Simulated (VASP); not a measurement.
Set up this calculation in VASP 6.6.1, as the native input.

```yaml
Task: single point
Functional: PBE
Potentials_or_basis: VASP PAW PBE potentials, release 64 (Br, Cr_pv)
Cutoff: 520 eV
k_mesh: 8 × 8 × 4
Occupations: gaussian, width 0.026 eV
Spin: collinear spin, ferromagnetic start
Starting_moments: "[0.0, 0.0, 3.0] μB"
Further_INCAR_settings: ALGO = Fast; EDIFF = 1e-06
```

The structure of CrBr2 lies in POSCAR:

```
CrBr2
1.0
    3.7446690000     -1.8310550000      0.0000000000
    3.7446690000      1.8310550000      0.0000000000
   -0.7268470000      0.0000000000      6.4659460000
Br Cr
2 1
Direct
    0.3542260000      0.3542260000      0.7667720000
    0.6457740000      0.6457740000      0.2332280000
    0.0000000000      0.0000000000      0.0000000000
```

The cell is a database's computed one.

The input as run:

INCAR

```
SYSTEM = CrBr2
PREC = Accurate ; ENCUT = 520
EDIFF = 1E-6 ; ISMEAR = 0
SIGMA = 0.026000000000000002 ; LREAL = .False.
LASPH = .True. ; NELM = 100
ALGO = Fast ; ISIF = 2
LWAVE = .False. ; LCHARG = .False.
ISPIN = 2 ; MAGMOM = 0 0 3
LORBIT = 11 ; LMAXMIX = 4
GGA = PE
```

KPOINTS

```
Automatic mesh
0
Gamma
  8 8 4
  0 0 0
```

Potentials or basis: VASP PAW PBE potentials, release 64 (Br, Cr_pv).

Launch:

```bash
$ cat potpaw_PBE.64/Br/POTCAR potpaw_PBE.64/Cr_pv/POTCAR > POTCAR
$ mpirun -np 1 vasp_std > vasp.out
```

Results of the run:

```
Pressure                                              : -0.2 GPa
Largest force                                         : 0.129 eV/Å
Band gap on the k mesh                                : 0.49 eV, indirect (least direct gap 0.69 eV)
Net moment                                            : 4.00 μB per cell
Site moments                                          : Br -0.02; Cr +3.69 μB
Valence electrons inside the program's atomic spheres : Br 4.88; Cr 10.48
```

Caveat: this functional lacks dispersion, which binds the layers, so the pressure and a relaxed spacing across them are unreliable.

Run time: 6.5 min on 1 thread of Intel(R) Xeon(R) Platinum 8375C CPU @ 2.90GHz (Ice Lake) (shared host), peak memory 0.38 GiB.
